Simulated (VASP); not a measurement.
# BW3C3 in VASP: further runs, part 2 of 2

VASP 6.6.1.

## Step 3: Single point, PBEsol

Input file INCAR:

```
PREC = Accurate
ENCUT = 520
EDIFF = 1E-6
ISMEAR = 0
SIGMA = 0.1
LREAL = False
LASPH = True
NELM = 80
ALGO = Normal
ISIF = 2
LWAVE = False
LCHARG = False
LDIPOL = True
IDIPOL = 3
DIPOL = 0.5 0.5 0.489
GGA = PS
NBANDS = 38
```

Input file KPOINTS:

```
Automatic mesh
0
Gamma
  12 12 1
```

Input file POSCAR:

```
BW3C3
1.0
    2.8984136656      0.0000000000      0.0000000000
   -1.4492068328      2.5100998651      0.0000000000
    0.0000000000      0.0000000000     26.0690297653
C W B
3 3 1
Direct
    0.6666666666      0.3333333333      0.3260573975
    0.6666666666      0.3333333333      0.4345237245
    0.6666666666      0.3333333333      0.5438983038
    0.0000000000      0.0000000000      0.3802905610
    0.0000000000      0.0000000000      0.4885335658
    0.0000000000      0.0000000000      0.5957337729
    0.2500000000      0.5000000000      0.6564102427
```

Potentials or basis: VASP PAW PBE potentials, release 64 (C, W_sv, B).

Launch:

```
cat potpaw_PBE.64/C/POTCAR potpaw_PBE.64/W_sv/POTCAR potpaw_PBE.64/B/POTCAR > POTCAR
mpirun -np 1 vasp_std > vasp.out
```

OUTCAR:

```text
PREC = Accurate
   ENCUT = 520
   EDIFF = 1E-6
   ISMEAR = 0
   LREAL = False
   LASPH = True
   NELM = 80
   ISIF = 2
   GGA = PS

 ion  position               nearest neighbor table
   1  0.667  0.333  0.326-   4 2.19   4 2.19   4 2.19
   2  0.667  0.333  0.435-   5 2.19   5 2.19   5 2.19   4 2.19   4 2.19   4 2.19
   3  0.667  0.333  0.544-   6 2.15   6 2.15   6 2.15   5 2.21   5 2.21   5 2.21
   4  0.000  0.000  0.380-   2 2.19   1 2.19   2 2.19   1 2.19   2 2.19   1 2.19   5 2.82
   5  0.000  0.000  0.489-   2 2.19   2 2.19   2 2.19   3 2.21   3 2.21   3 2.21   6 2.79   4 2.82

   6  0.000  0.000  0.596-   7 2.02   3 2.15   3 2.15   3 2.15   7 2.49   7 2.49   5 2.79
   7  0.250  0.500  0.656-   6 2.02   6 2.49   6 2.49

  LATTYP: Found a hexagonal cell.
 ALAT       =     2.8984136656
 C/A-ratio  =     8.9942405650

  Lattice vectors:

 A1 = (   2.8984136656,   0.0000000000,   0.0000000000)
 A2 = (  -1.4492068328,   2.5100998651,   0.0000000000)
 A3 = (   0.0000000000,   0.0000000000,  26.0690297653)

Analysis of symmetry for initial positions (statically):
=====================================================================
 Subroutine PRICEL returns:
 Original cell was already a primitive cell.

 Routine SETGRP: Setting up the symmetry group for a
 hexagonal supercell.

 Subroutine GETGRP returns: Found  2 space group operations
 (whereof  2 operations were pure point group operations)
 out of a pool of 24 trial point group operations.

The static configuration has the point symmetry C_1h.

Analysis of symmetry for dynamics (positions and initial velocities):
=====================================================================
 Subroutine PRICEL returns:
 Original cell was already a primitive cell.

 Routine SETGRP: Setting up the symmetry group for a
 hexagonal supercell.

 Subroutine GETGRP returns: Found  2 space group operations
 (whereof  2 operations were pure point group operations)
 out of a pool of 24 trial point group operations.

The dynamic configuration has the point symmetry C_1h.

 Subroutine INISYM returns: Found  2 space group operations
[... 141 lines left out ...]
  volume of cell :      189.66
 maximum number of plane-waves:      5197
 NGX is ok and might be reduce to    24
   NGX = 11   NGY = 11   NGZ = 97

 dipolmoment           0.000000      0.000000      0.034501 electrons x Angstroem

 number of electron      57.0000002 magnetization

 dipolmoment           0.000000      0.000000     -0.061815 electrons x Angstroem

 Free energy of the ion-electron system (eV)
  ---------------------------------------------------
  ext. energy  EPLUGINS =         0.00000000
  ---------------------------------------------------
  free energy    TOTEN  =       -71.49121282 eV

  energy without entropy =      -71.47449706  energy(sigma->0) =      -71.48285494

 E-fermi :   0.4490     XC(G=0):  -5.8654

 val. band max:        0.4292232835   @ k =   0.2500   0.0833   0.0000
 cond. band min:       0.4802168847   @ k =  -0.1667  -0.4167   0.0000
 fundamental gap:      0.0509936012
 Fermi energy:         0.4489593031

 k-point     1 :       0.0000    0.0000    0.0000
  band No.  band energies     occupation
      1     -73.5651      2.00000
      2     -73.5374      2.00000
      3     -73.2438      2.00000
      4     -38.2121      2.00000
      5     -37.8175      2.00000
      6     -37.5022      2.00000
[... 973 lines left out ...]
     37       5.2524      0.00000
     38       5.7023      0.00000

 [... further k-points ...]

------------------------ aborting loop because EDIFF is reached ----------------------------------------

 vacuum level on the upper side and lower side of the slab       (xc-potential included)        -0.956         0.589

  FORCE on cell =-STRESS in cart. coord.  units (eV):
  Direction    XX          YY          ZZ          XY          YZ          ZX
  --------------------------------------------------------------------------------------
  -------------------------------------------------------------------------------------
  Total       -0.6147285     -0.0803952     -2.7353848      0.0000000      3.0370139      0.0000000
  in kB       -5.1929928     -0.6791484    -23.1074902      0.0000000     25.6555380      0.0000000
  external PRESSURE =      -9.6598771 kB  Pullay stress =       0.0000000 kB

 VOLUME and BASIS-vectors are now :
 -----------------------------------------------------------------------------
  energy-cutoff  :      520.00
  volume of cell :      189.66
      direct lattice vectors                 reciprocal lattice vectors
     2.898413666  0.000000000  0.000000000     0.345016314  0.199195262  0.000000000
    -1.449206833  2.510099865  0.000000000     0.000000000  0.398390524  0.000000000
     0.000000000  0.000000000 26.069029765     0.000000000  0.000000000  0.038359694

 POSITION                                       TOTAL-FORCE (eV/Angst)
 -----------------------------------------------------------------------------------
      1.44921      0.83670      8.50000         0.000000      0.017628      4.775119
      1.44921      0.83670     11.32761         0.000000      0.032966      1.124559
      1.44921      0.83670     14.17890         0.000000     -0.443393     -0.648577
      0.00000      0.00000      9.91381         0.000000     -0.034498     -5.975596
      0.00000      0.00000     12.73560         0.000000     -0.018588     -0.400002
      0.00000      0.00000     15.53020        -0.000000     -1.106209      1.091312
      0.00000      1.25505     17.11198        -0.000000      1.552094      0.033185
 -----------------------------------------------------------------------------------
    total drift:                               -0.000000      0.000044      0.000402

  FREE ENERGIE OF THE ION-ELECTRON SYSTEM (eV)
  ---------------------------------------------------
  free  energy   TOTEN  =       -71.4912128192 eV

  energy  without entropy=      -71.4744970589  energy(sigma->0) =      -71.48285494

 vacuum level on the upper side and lower side of the slab         5.007         6.587
```

stdout:

```text
POSCAR found type information on POSCAR C W B
 POSCAR found :  3 types and       7 ions
 scaLAPACK will be used
 -----------------------------------------------------------------------------
|                                                                             |
|                                                                             |
|     You enforced a specific xc type in the INCAR file but a different       |
|     I HOPE YOU KNOW WHAT YOU ARE DOING!                                     |
|                                                                             |
 -----------------------------------------------------------------------------

 LDA part: xc-table for (Slater+PW92), standard interpolation
 POSCAR, INCAR and KPOINTS ok, starting setup
 FFT: planning ... GRIDC
 FFT: planning ... GRID_SOFT
 FFT: planning ... GRID
 WAVECAR not read
 entering main loop
```

Run time: 6.6 min. Hardware: 1 thread of Intel Xeon 6975P-C (Granite Rapids), shared host; peak memory 0.48 GiB.

What came out:

```
Free energy            : -71.4912 eV
Largest force          : 5.976 eV/Å
Band gap on the k mesh : zero (an odd number of electrons rules out a gap without spin polarisation)
```

Forces in eV/Å, atoms in the order of the input:
```
C    0.000  0.018  4.775
C    0.000  0.033  1.125
C    0.000 -0.443 -0.649
W    0.000 -0.034 -5.976
W    0.000 -0.019 -0.400
W    0.000 -1.106  1.091
B    0.000  1.552  0.033
```

Caveat: the PAW data sets were made with another functional, which shifts forces and pressure a little; spin-orbit coupling is left out, which moves the levels of the heavy elements.

## Step 4: Single point, PBEsol

Input file INCAR:

```
SYSTEM = BW3C3
ALGO     = Normal         ! electronic algorithm
DIPOL    = 0.5 0.5 0.489
EDIFF    = 1E-6           ! SCF threshold, eV
ENCUT    = 520            ! plane-wave cutoff, eV
GGA      = PS             ! functional
IDIPOL   = 3            
ISIF     = 2              ! what is computed and relaxed
ISMEAR   = 0              ! smearing method
LASPH    = .TRUE.         ! aspherical terms in the spheres
LCHARG   = .FALSE.        ! write CHGCAR
LDIPOL   = .TRUE.       
LREAL    = .FALSE.        ! projectors in reciprocal space
LWAVE    = .FALSE.        ! write WAVECAR
NBANDS   = 38             ! bands
NELM     = 60             ! most SCF steps
PREC     = Accurate       ! precision mode
SIGMA    = 0.1            ! smearing width, eV
```

Input file KPOINTS:

```
k-points
0
G
  12 12 1
  0 0 0
```

Input file POSCAR:

```
BW3C3
1.0
    2.8984136656      0.0000000000      0.0000000000
   -1.4492068328      2.5100998651      0.0000000000
    0.0000000000      0.0000000000     26.0690297653
C W B
3 3 1
Direct
    0.6666666667      0.3333333334      0.3260573975
    0.6666666667      0.3333333334      0.4345237245
    0.6666666667      0.3333333334      0.5438983038
    0.0000000000      0.0000000000      0.3802905610
    0.0000000000      0.0000000000      0.4885335658
    0.0000000000      0.0000000000      0.5957337729
    0.5000000000      0.2500000000      0.6558262785
```

Launch:

```
cat potpaw_PBE.64/C/POTCAR potpaw_PBE.64/W_sv/POTCAR potpaw_PBE.64/B/POTCAR > POTCAR
mpirun -np 1 vasp_std > vasp.out
```

It took 6.6 min on 1 thread of Intel Xeon 6975P-C (Granite Rapids), shared host; peak memory 0.48 GiB.

It converged, with:

```yaml
Free_energy: -71.5755 eV
Largest_force: 5.951 eV/Å
Band_gap_on_the_k_mesh: zero (an odd number of electrons rules out a gap without spin polarisation)
```

Forces in eV/Å, atoms in the order of the input:
```
C    0.000  0.000  4.738
C    0.011  0.006  1.083
C    0.047  0.027 -0.810
W   -0.017 -0.010 -5.951
W    0.120  0.069 -0.371
W   -1.750 -1.011  1.263
B    1.590  0.918  0.048
```

Levels at points of the mesh, in eV from the Fermi level:
```csv
k point,band 24,band 25,band 26,band 27,band 28,band 29,band 30,band 31,band 32,band 33
"(0.00, 0.00, 0.00)",-1.34,-1.29,-1.25,-0.72,-0.14,0.15,0.48,0.78,1.09,2.09
"(0.50, 0.00, 0.00)",-2.95,-2.67,-1.93,-0.66,-0.16,0.43,0.83,1.20,3.89,4.31
"(0.00, 0.50, 0.00)",-3.02,-2.66,-2.02,-0.66,-0.20,0.62,0.85,1.89,3.70,4.13
```

Caveat: the PAW data sets were made with another functional, which shifts forces and pressure a little; spin-orbit coupling is left out, which moves the levels of the heavy elements.

## Step 5: Overview

```csv
cell,gap on the mesh (eV),largest force (eV/Å)
"a = 2.898, b = 2.898, c = 26.069 Å, angles 90.0, 90.0, 120.0°, 7 atoms, atomic positions A",none,5.87
"a = 2.898, b = 2.898, c = 26.069 Å, angles 90.0, 90.0, 120.0°, 7 atoms, atomic positions B",none,5.98
"a = 2.898, b = 2.898, c = 26.069 Å, angles 90.0, 90.0, 120.0°, 7 atoms, atomic positions C",none,5.95
```

Alike in all rows: task single point; level PBEsol; potentials or basis VASP PAW PBE potentials, release 64 (C, W_sv, B); no spin polarisation; k mesh 12 × 12 × 1; cutoff (eV) 520; smearing gaussian 0.1 eV.

Caveats: the PAW data sets were made with another functional, which shifts forces and pressure a little; spin-orbit coupling is left out, which moves the levels of the heavy elements.

Absolute energies hang on the potentials; compare differences alone.
